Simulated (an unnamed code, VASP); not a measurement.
## InP: VASP beside the unnamed code

Aim: how closely do two programs agree when they are given the same cell, functional and k mesh? Of the first pair: The structure shown is the end of the unnamed-code relaxation below.

Method: plane waves, with VASP 6.6.1 beside it; r2SCAN, in the unnamed code.

**1. Starting point**

Symmetry: I-4m2, No. 119, tetragonal system. The conventional cell has a = 4.344 Å, b = 4.344 Å, c = 5.640 Å, α = 90.00°, β = 90.00°, γ = 90.00°. P has 4 In at 2.59 Å nearest. Nearest to In lie 4 P at 2.59 Å. Farther neighbours are not listed.

**2. The unnamed code: relaxation, r2SCAN**

The unnamed code runs on its PAW soft_1 files.

This run makes the geometry at which the two programs are then compared.

input.yaml reads:

```yaml
crystal:
  lattice:
    - [0.0, 3.0718170927, 2.8545645415]
    - [3.0718170927, 0.0, 2.8545645415]
    - [3.0718170927, 3.0718170927, 0.0]
  atoms:
    - { symbol: P, position: [0.75, 0.75, 0.75] }
    - { symbol: In, position: [0.0, 0.0, 0.0] }
  conventional_axes: [[-1, 1, 1], [1, -1, 1], [1, 1, -1]]
kpoints:
  mp_grid: { grid: [12, 12, 12] }
hamiltonian:
  xc: r2scan
  pseudopotentials: { kind: paw, paw: { folder: soft_1 } }
scf:
  occupations: { method: gaussian, width: 0.02 }
output:
  forces: true
  stress: true
  eigenvalues: true
relax:
  adjacent_minimum: "off"
  f_tol: 0.001
  max_steps: 60
  cell: { stress_tol: 0.01, fix: [a, b, gamma] }
```

The run is started by

```
dft run input.yaml --threads 4 --pin off --max-ram 10240MiB --backend cpu --events-out ev --progress --plain --runs-dir out
```

Numbers of over 12 decimals in the logs are rounded to 6 here.

The program printed:

```text
Engine: dft, aarch64-unknown-linux-gnu
Pseudopotentials: kind: paw
Pseudopotential: P, paw, valence charge 5, recommended cutoff 500 eV (meta_gga), soft_1/P.paw
Pseudopotential: In, paw, valence charge 13, recommended cutoff 500 eV (meta_gga), soft_1/In.paw
Functional definition: r2SCAN
  parameter k0 = 0.174
  parameter k1 = 0.065
  parameter a1 = 4.9479
  exchange = r2scan_x(k0 = k0, k1 = k1, a1 = a1)
  correlation = r2scan_c
Crystal: 2 atoms, lattice volume = 53.872 Å³
Basis set: ecut = 500 eV, 1371 PW (Γ), exchange–correlation on 128×128×128 points (64 copies of the dense FFT grid, shifted against one another)
Bands: 13, of which v1, the nominal top of the filled ones, is band 9 counted from 1 (8 counted from 0)
Symmetry: 8 space group operations
Space group: I-4m2 (ITA 119), of the structure as read, at distance tolerance 3.8e-5 Å
k-points: 163 of 1728 (time reversal used)
Non-local potential: P, projectors of the file, l = 0: 2, l = 1: 2, l = 2: 1
Non-local potential: In, projectors of the file, l = 0: 2, l = 1: 2, l = 2: 2, l = 3: 1
PAW form: soft (Blöchl's): semilocal exchange-correlation on the pseudo side does not see the compensation charge
PAW frozen core: P, regenerated for the run's functional (the file was generated under x = pbe(κ = 0.804, μ = 0.219515), c = pbe(β = 0.066725))
PAW frozen core: In, regenerated for the run's functional (the file was generated under x = pbe(κ = 0.804, μ = 0.219515), c = pbe(β = 0.066725))
PAW one-centre angular grid: P, 302 points (default); XC on 160 Gauss nodes
PAW one-centre angular grid: In, 590 points (default); XC on 160 Gauss nodes
Initial density: superposition of atomic densities (chi_scale 0.1, normalization cell, long waves kept (reshape's long-wave potential 0.00 eV rms))
Initial wavefunctions: pseudopotential atomic-orbital guess
Functional: x = r2scan, c = r2scan; τ floored in thin density (d = 2e-4 eV/Å³)
SCF iter   1: F=—  HF=-6371.831243 eV  |F-HF|=—  |Δ(HF+E_count)|=         —  Δρ=3.35e-2  dr2=7.66e-1  dr2_τ=1.89e-2  ethr=3.10e-3  ⟨swp⟩=6.6  Hψ=14931  notcnv=0
preconditioner: auto → none  [insulator: Δε(μ)=0.670 eV  Ē_g=15.033 eV  σ=0.020 eV  W_gap=1.00  n_scr=14 (ndim 8)  ℏωp=21.5 eV  f_vac=0.000  D(μ)=0.00/eV (n_scr^D=0)  ε∞_Penn≈3.0]
SCF iter   2: F=—  HF=-6371.742217 eV  |F-HF|=—  |Δ(HF+E_count)|=   8.90e-2  Δρ=1.59e-2  dr2=8.69e-2  dr2_τ=2.04e-3  ethr=3.10e-3  ⟨swp⟩=2.9  Hψ=4625  notcnv=0
SCF iter   3: F=—  HF=-6371.755108 eV  |F-HF|=—  |Δ(HF+E_count)|=   1.29e-2  Δρ=6.00e-3  dr2=1.51e-2  dr2_τ=4.94e-4  ethr=4.83e-4  ⟨swp⟩=2.6  Hψ=3490  notcnv=0
SCF iter   4: F=—  HF=-6371.756567 eV  |F-HF|=—  |Δ(HF+E_count)|=   1.46e-3  Δρ=8.56e-4  dr2=3.27e-4  dr2_τ=1.15e-5  ethr=8.37e-5  ⟨swp⟩=3.0  Hψ=4236  notcnv=0
SCF iter   5: F=—  HF=-6371.756468 eV  |F-HF|=—  |Δ(HF+E_count)|=   9.89e-5  Δρ=1.69e-4  dr2=6.39e-6  dr2_τ=4.31e-7  ethr=1.82e-6  ⟨swp⟩=2.0  Hψ=3563  notcnv=0
SCF iter   6: F=—  HF=-6371.756469 eV  |F-HF|=—  |Δ(HF+E_count)|=   1.64e-6  Δρ=2.59e-5  dr2=5.57e-7  dr2_τ=9.11e-9  ethr=3.55e-8  ⟨swp⟩=3.0  Hψ=3899  notcnv=0
SCF iter   7: F=-6371.756469 eV  HF=-6371.756469 eV  |F-HF|=8.44e-10  |Δ(HF+E_count)|=   5.04e-8  Δρ=3.88e-6  dr2=1.04e-8  dr2_τ=1.09e-10  ethr=5.56e-10  ⟨swp⟩=7.7  Hψ=11596  notcnv=0
SCF 1 converged in 7 iterations: F = -6371.756469 eV  dr2 = 1.04e-8
  greatest PAW one-centre occupation: 0.981 electrons in one spin orbital (limit 2), on the In atom at site 1 (counted from 0), in its partial waves of l = 2
relax step   1: F+E_penalty+E_count = -6371.75646939 eV  Δ(F+E_penalty+E_count) = +0.000e0 eV  max|allowed force component| = 1.943e-16 eV/Å  Δτ_max = 0.0000 Å  P = -2.832 GPa  Ω = 53.872 Å³  fix = [a, b, gamma]  reactions: a -3.798, b -3.798 GPa  (7 SCF iters, dr2 threshold 1.00e-7 eV, accepted)
[...]
relax step   2: F+E_penalty+E_count = -6371.75833687 eV  Δ(F+E_penalty+E_count) = -1.867e-3 eV  max|allowed force component| = 7.633e-17 eV/Å  Δτ_max = 0.0000 Å  P = -2.196 GPa  Ω = 53.229 Å³  energy of the carried Pulay correction = +3.400e-5 eV  fix = [a, b, gamma]  reactions: a -3.287, b -3.287 GPa  (5 SCF iters, dr2 threshold 2.00e-7 eV, accepted)
[...]
relax step   3: F+E_penalty+E_count = -6371.75833784 eV  Δ(F+E_penalty+E_count) = -9.708e-7 eV  max|allowed force component| = 2.082e-16 eV/Å  Δτ_max = 0.0000 Å  P = -2.186 GPa  Ω = 53.220 Å³  energy of the carried Pulay correction = +3.449e-5 eV  fix = [a, b, gamma]  reactions: a -3.279, b -3.279 GPa  (5 SCF iters, dr2 threshold 4.05e-10 eV, accepted)
[...]
relax step   4: F+E_penalty+E_count = -6371.75830490 eV  Δ(F+E_penalty+E_count) = +3.294e-5 eV  max|allowed force component| = 2.082e-16 eV/Å  Δτ_max = 0.0000 Å  P = -2.187 GPa  Ω = 53.220 Å³  fix = [a, b, gamma]  reactions: a -3.279, b -3.279 GPa  stress off target by 1.33e-3 GPa on what of the cell is left free  SCF on the basis re-selected at this cell (its energy is not comparable with the rows above)  (7 SCF iters)
basis re-selected at this cell: Δ(F+E_penalty+E_count) = +3.294e-5 eV, ΔP = -0.000 GPa vs the last step (what re-selecting the basis moved, of the pressure what is left beyond the Pulay correction that the steps carried, after the strain that the cell walked since its last selection, with what the two solves' SCF thresholds leave and, on support functions, any second-order correction that the steps lacked; it is no m [...]
SCF converged after 7 iterations
Free energy (F): -6371.758305 eV
Harris-Foulkes:  -6371.758305 eV  (|F-HF|=4.55e-12)
Internal energy: -6371.758305 eV  (E = F + TS)
E sigma→0 (E₀):  -6371.758305 eV
Fermi energy:    6.676837 eV
--- Per-component energies (eV) ---
  E_band       = -71.086575
  E_kinetic    = 285.532136
  E_local      = -1363.592395  (includes V_loc(G=0)·N_el)
  E_nonlocal   = 359.116139
  E_hartree    = 546.684462
  E_xc         = -198.605392
  E_vxc        = -158.437109  (∫ρ·V_xc dr)
  E_paw        = -4802.625016  (= ΣΔE_a)
  E_vpaw       = -296.407954  (= ΣTr[D̂ρ^β])
  E_aug_tail   = -0.000080  (compensation charges beyond the density's cutoff)
  E_vtau       = 9.333762  (kinetic-family band-sum trace: ∫τ·v_τ [+ j·A + Jᵃ·Aᵃ] dr)
  E_ewald      = -1199.142867
  E_core_change = 0.874707  (= ΣΔE_core)
  E_smearing   = -0.000000  (= −TS)
  E_closure    = 0.000000  (closes the sum)
  Σ components = -6371.758305   (vs F -6371.758305, Δ=0.00e0)
--- Forces (eV/Å), atoms counted from 1 ---
  atom   1  P      0.00000000    -0.00000000     0.00000000
  atom   2  In    -0.00000000     0.00000000    -0.00000000
  max |Σ_I F_I| component: 8.33e-17 eV/Å
--- Stress (GPa, compression-positive) ---
       -3.279246       0.000000      -0.000000
        0.000000      -3.279246       0.000000
       -0.000000       0.000000      -0.001335
  P = ⅓ Tr σ = -2.1866 GPa (-21.866 kbar)
--- Band table (eV; the first three rows and the last of 163) ---
  k-point 0: bands = [... 5 lower, -5.4416, 6.0397, 6.0397, 6.3914, 6.9623, 10.5237, 10.6749, 10.6749]
  k-point 1: bands = [... 5 lower, -5.3648, 5.2550, 5.9467, 6.2191, 7.6263, 10.5055, 10.7906, 10.8294]
  k-point 2: bands = [... 5 lower, -5.1414, 4.0161, 5.7158, 6.0374, 8.1080, 10.7020, 11.0303, 11.2732]
  k-point 162: bands = [... 5 lower, -3.0361, 0.8852, 3.6464, 3.6464, 7.9898, 8.1724, 15.9978, 15.9978]
--- Relaxed structure (3 steps of the walk, 3 accepted, 1 SCFs on fresh bases) ---
  F+E_penalty+E_count = -6371.75830490 eV   max|allowed force component| = 2.082e-16 eV/Å   (the final SCF, on the basis selected at the relaxed cell)
  cell:  # Å, volume = 53.2201 Å³
    - [9.582618163509327e-19, 3.0718170927, 2.820040]
    - [3.0718170927, 0, 2.820040]
    - [3.0718170927, 3.0718170927, 1.0311923181115963e-18]
  atoms:
    - { symbol: P, position: [0.75, 0.75, 0.750000] }
    - { symbol: In, position: [0, 0, 0] }
```

Wall time 51 s (4 threads of Arm Neoverse N1, shared host); peak memory 0.63 GiB.

The column dr2 measures how far the density is from self-consistency, as an energy; F and HF (Harris–Foulkes) agree once it is small.

**3. VASP: single point, r2SCAN, cell relaxed in part, pair 1**

The same cell, functional, mesh and smearing now go to VASP, with its own data sets.

Lines of VASP's logs that name or quote its potential files are left out.

INCAR reads:

```
SYSTEM = InP
PREC = Accurate
ENCUT = 550
EDIFF = 1E-06
NELM = 120
ISMEAR = 0
SIGMA = 0.02
LREAL = .FALSE.
ALGO = Normal
METAGGA = R2SCAN
LASPH = .TRUE.
NBANDS = 15
LORBIT = 11
LWAVE = .FALSE.
LCHARG = .FALSE.
ISIF = 2
GGA_COMPAT = .FALSE.
EFERMI = MIDGAP
LMIXTAU = .TRUE.
KPAR = 2
```

POSCAR reads:

```
InP
1.0
    0.0000000000      3.0718170927      2.8200395210
    3.0718170927      0.0000000000      2.8200395210
    3.0718170927      3.0718170927      0.0000000000
P In
1 1
Direct
    0.7500000000      0.7500000000      0.7500000000
    0.0000000000      0.0000000000      0.0000000000
```

KPOINTS reads:

```
Automatic mesh
0
Gamma
12 12 12
0 0 0
```

The projector-augmented-wave data sets are P and In_d (PBE family, release 64).

The run is started by

```
mpirun -np 2 vasp_std
```

The program printed:

```text
[banner, memory and clock lines left out]
running    2 mpi-ranks, on    1 nodes
 distrk:  each k-point on    1 cores,    2 groups
 distr:  one band on    1 cores,    1 groups

 POSCAR found type information on POSCAR P In
 POSCAR found :  2 types and       2 ions
|                                                                             |
|               ----> ADVICE to this user running VASP <----                  |
|                                                                             |
|     You enforced a specific xc type in the INCAR file but a different       |
|     [... a line on the potential file left out ...]
|     I HOPE YOU KNOW WHAT YOU ARE DOING!                                     |
|                                                                             |

 LDA part: xc-table for (None), standard interpolation
 POSCAR, INCAR and KPOINTS ok, starting setup
 FFT: planning ... GRIDC
 FFT: planning ... GRID_SOFT
 FFT: planning ... GRID
 WAVECAR not read
 entering main loop
       N       E                     dE             d eps       ncg     rms          rms(c)
DAV:   1     0.901253204363E+02    0.90125E+02   -0.88553E+03  4925   0.139E+03
DAV:   2    -0.274153304238E+02   -0.11754E+03   -0.11264E+03  5345   0.322E+02
DAV:   3    -0.356272836804E+02   -0.82120E+01   -0.81611E+01  6353   0.840E+01
DAV:   4    -0.358582369030E+02   -0.23095E+00   -0.23085E+00  6424   0.150E+01
DAV:   5    -0.358686493477E+02   -0.10412E-01   -0.10412E-01  7403   0.268E+00    0.682E+00
DAV:   6    -0.322314575261E+02    0.36372E+01   -0.21334E+00  6206   0.329E+01    0.378E+00
DAV:   7    -0.322427055343E+02   -0.11248E-01   -0.65701E-01  5562   0.112E+01    0.216E+00
DAV:   8    -0.321808764298E+02    0.61829E-01   -0.35385E-01  4974   0.712E+00    0.127E+00
DAV:   9    -0.321663302523E+02    0.14546E-01   -0.18361E-01  4890   0.412E+00    0.601E-01
DAV:  10    -0.321710237449E+02   -0.46935E-02   -0.18589E-02  5058   0.138E+00    0.259E-01
DAV:  11    -0.322540507876E+02   -0.83027E-01   -0.56422E-02  4890   0.218E+00    0.215E-01
DAV:  12    -0.322347645653E+02    0.19286E-01   -0.14169E-02  5716   0.145E+00    0.974E-02
DAV:  13    -0.322541326312E+02   -0.19368E-01   -0.13570E-02  4932   0.126E+00    0.239E-02
DAV:  14    -0.322543094907E+02   -0.17686E-03   -0.24680E-04  6941   0.158E-01    0.212E-02
DAV:  15    -0.322544413804E+02   -0.13189E-03   -0.14083E-04  5072   0.128E-01    0.117E-02
DAV:  16    -0.322544610215E+02   -0.19641E-04   -0.32442E-05  5191   0.565E-02    0.584E-03
DAV:  17    -0.322544701954E+02   -0.91739E-05   -0.90386E-06  5905   0.355E-02    0.630E-03
DAV:  18    -0.322544695655E+02    0.62992E-06   -0.28356E-06  5869   0.242E-02
   1 F= -.32254470E+02 E0= -.32254470E+02  d E =-.797647E-95
```

OUTCAR, selected parts (step 3):

```text
ion  position               nearest neighbor table
   1  0.750  0.750  0.750-   2 2.59   2 2.59   2 2.59   2 2.59
   2  0.000  0.000  0.000-   1 2.59   1 2.59   1 2.59   1 2.59

  LATTYP: Found a body centered tetragonal cell.
 ALAT       =     4.3442053936
 C/A-ratio  =     1.2982993507

 Subroutine GETGRP returns: Found  8 space group operations
 (whereof  8 operations were pure point group operations)

The static configuration has the point symmetry D_2d.

 Found    163 irreducible k-points:

   k-points           NKPTS =    163   k-points in BZ     NKDIM =    163   number of bands    NBANDS=     15

   dimension x,y,z NGX =    32 NGY =   32 NGZ =   36
   dimension x,y,z NGXF=    64 NGYF=   64 NGZF=   72

   ENCUT  =  550.0 eV  40.42 Ry    6.36 a.u.   7.97  7.97  8.31*2*pi/ulx,y,z

   NELECT =      18.0000    total number of electrons

 k-points in reciprocal lattice and weights: Automatic mesh
   0.00000000  0.00000000  0.00000000       0.001
   0.08333333 -0.00000000  0.00000000       0.005
   0.16666667 -0.00000000  0.00000000       0.005
   0.25000000 -0.00000000  0.00000000       0.005
   0.33333333 -0.00000000  0.00000000       0.005
   0.41666667 -0.00000000  0.00000000       0.005
   0.50000000 -0.00000000  0.00000000       0.002
   0.08333333  0.08333333  0.00000000       0.001
   0.16666667  0.08333333  0.00000000       0.005
[...]
-0.33333333  0.16666667  0.50000000       0.002
  -0.25000000  0.25000000  0.50000000       0.001

 average (electrostatic) potential at core
       1 -86.3000       2-101.7815

 E-fermi :   4.9362

 k-point     1 :       0.0000    0.0000    0.0000
  band No.  band energies     occupation
    ...
      5      -9.9909      2.00000
      6      -7.1867      2.00000
      7       4.2947      2.00000
      8       4.2947      2.00000
      9       4.6479      2.00000
     10       5.2244      0.00000
     11       8.7916      0.00000
     12       8.9467      0.00000
     13       8.9467      0.00000
     14      13.2155      0.00000
    ...

 k-point     2 :       0.0833   -0.0000    0.0000
  band No.  band energies     occupation
    ...
      5      -9.9903      2.00000
      6      -7.1098      2.00000
      7       3.5118      2.00000
      8       4.2017      2.00000
      9       4.4754      2.00000
     10       5.8877      0.00000
     11       8.7725      0.00000
     12       9.0626      0.00000
     13       9.0999      0.00000
     14      13.3421      0.00000
    ...

 k-point     3 :       0.1667   -0.0000    0.0000
  band No.  band energies     occupation
    ...
      5      -9.9882      2.00000
      6      -6.8859      2.00000
      7       2.2731      2.00000
      8       3.9710      2.00000
      9       4.2935      2.00000
     10       6.3711      0.00000
     11       8.9668      0.00000
     12       9.3025      0.00000
     13       9.5425      0.00000
     14      13.0747      0.00000
    ...

  Total       -1.1367071     -1.1367071     -0.0380511      0.0000000      0.0000000     -0.0000000
  in kB      -34.2202571    -34.2202571     -1.1455180      0.0000000      0.0000000     -0.0000000
  external PRESSURE =     -23.1953441 kB  Pullay stress =       0.0000000 kB

  energy-cutoff  :      550.00
  volume of cell :       53.22
      direct lattice vectors                 reciprocal lattice vectors
     0.000000000  3.071817093  2.820039521    -0.162770108  0.162770108  0.177302480
     3.071817093  0.000000000  2.820039521     0.162770108 -0.162770108  0.177302480
     3.071817093  3.071817093  0.000000000     0.162770108  0.162770108 -0.177302480

 POSITION                                       TOTAL-FORCE (eV/Angst)
 -----------------------------------------------------------------------------------
      4.60773      4.60773      4.23006         0.000000     -0.000000      0.000000
      0.00000      0.00000      0.00000        -0.000000      0.000000     -0.000000
 -----------------------------------------------------------------------------------
    total drift:                               -0.000010     -0.000010     -0.000005

  FREE ENERGIE OF THE ION-ELECTRON SYSTEM (eV)
  ---------------------------------------------------
  free  energy   TOTEN  =       -32.2544695655 eV

  energy  without entropy=      -32.2544695655  energy(sigma->0) =      -32.25446957

 total charge
# of ion       s       p       d       tot
------------------------------------------
    1        1.022   1.481   0.000   2.503
    2        0.815   0.739   9.895  11.449
--------------------------------------------------
tot          1.836   2.221   9.895  13.952

[... 3 further parts left out ...]
```

The run ends at a pressure of -2.32 GPa.

**4. Comparison**

Known differences besides the potentials themselves: VASP keeps PBE cores, the unnamed code makes them for the functional; the cutoff is 500 eV in the unnamed code and 550 eV in VASP; the unnamed code's pressure holds a Pulay correction, VASP's none. Total energies have different zeros and are not compared.

Compared:

```csv
quantity,unnamed code,VASP,difference
pressure (GPa),-2.19,-2.32,+0.13
gap on the k mesh (eV),0.571,0.577,-0.006
```

A gap on the mesh is an upper bound, since the band edges may lie between its points.

**5. The unnamed code: relaxation, r2SCAN**

The two programs are compared at the cell with which this relaxation starts, whose forces are those of its first step. The cell compared in this pair holds 49.08 Å³, against 53.22 Å³ for the pair before.

The structure compared here is the start of the unnamed-code relaxation; VASP solves that cell, so the two are compared at the walk's first step.

input.yaml, the sections that differ from step 2:

```yaml
crystal:
  lattice:
    - [0.0829695294, 2.9480297024, 2.9480297024]
    - [2.9480297024, 0.0829695294, 2.9480297024]
    - [2.9480297024, 2.9480297024, 0.0829695294]
  atoms:
    - { symbol: P, position: [0.7518350414, 0.7518350414, 0.7518350414] }
    - { symbol: In, position: [-0.0018350414, -0.0018350414, -0.0018350414] }
  conventional_axes: [[-1, 1, 0], [0, -1, 1], [1, 1, 1]]
# kpoints, hamiltonian, scf, output, relax: as in step 2
```

The run is started by

```
dft run input.yaml --threads 4 --pin off --max-ram 10240MiB --backend cpu --events-out ev --progress --plain --runs-dir out
```

The program printed:

```text
[...]
Crystal: 2 atoms, lattice volume = 49.079 Å³
Basis set: ecut = 500 eV, 1267 PW (Γ), exchange–correlation on 128×128×128 points (64 copies of the dense FFT grid, shifted against one another)
Bands: 13, of which v1, the nominal top of the filled ones, is band 9 counted from 1 (8 counted from 0)
Symmetry: 6 space group operations
[...]
k-point 188: bands = [... 5 lower, -3.3407, 0.9734, 6.2759, 6.2759, 9.4670, 12.5084, 12.5084, 14.7225]
--- Relaxed structure (3 steps of the walk, 3 accepted, 1 SCFs on fresh bases) ---
[...]
cell:  # Å, volume = 49.3838 Å³
    - [0.095335, 2.960395, 2.960395]
    - [2.960395, 0.095335, 2.960395]
    - [2.960395, 2.960395, 0.095335]
  atoms:
    - { symbol: P, position: [0.752815, 0.752815, 0.752815] }
    - { symbol: In, position: [-0.00281546, -0.00281546, -0.00281546] }
[key lines of the parts left out:]
SCF converged after 7 iterations
Free energy (F): -6371.757776 eV
Fermi energy:    7.757713 eV
P = ⅓ Tr σ = 3.1638 GPa (31.638 kbar)
```

It took 66 s on 4 threads of Arm Neoverse N1, shared host; peak memory 0.65 GiB.

[end of part 1 of 2]

[Lines on the potential files, build, host, timing and source positions are cut from VASP's logs without a mark.]

[Logs are printed without paths, hosts, clocks, repeated set-up lines and the standing remarks that a program may print on its own settings, such as how far it seeks lower states.]

[Hosts, paths, dates, database ids (printed as entryN), source tags and the programs' standing remarks are cut or masked in the printed files.]

[VASP runs that did not converge can be left out without a line of their own.]
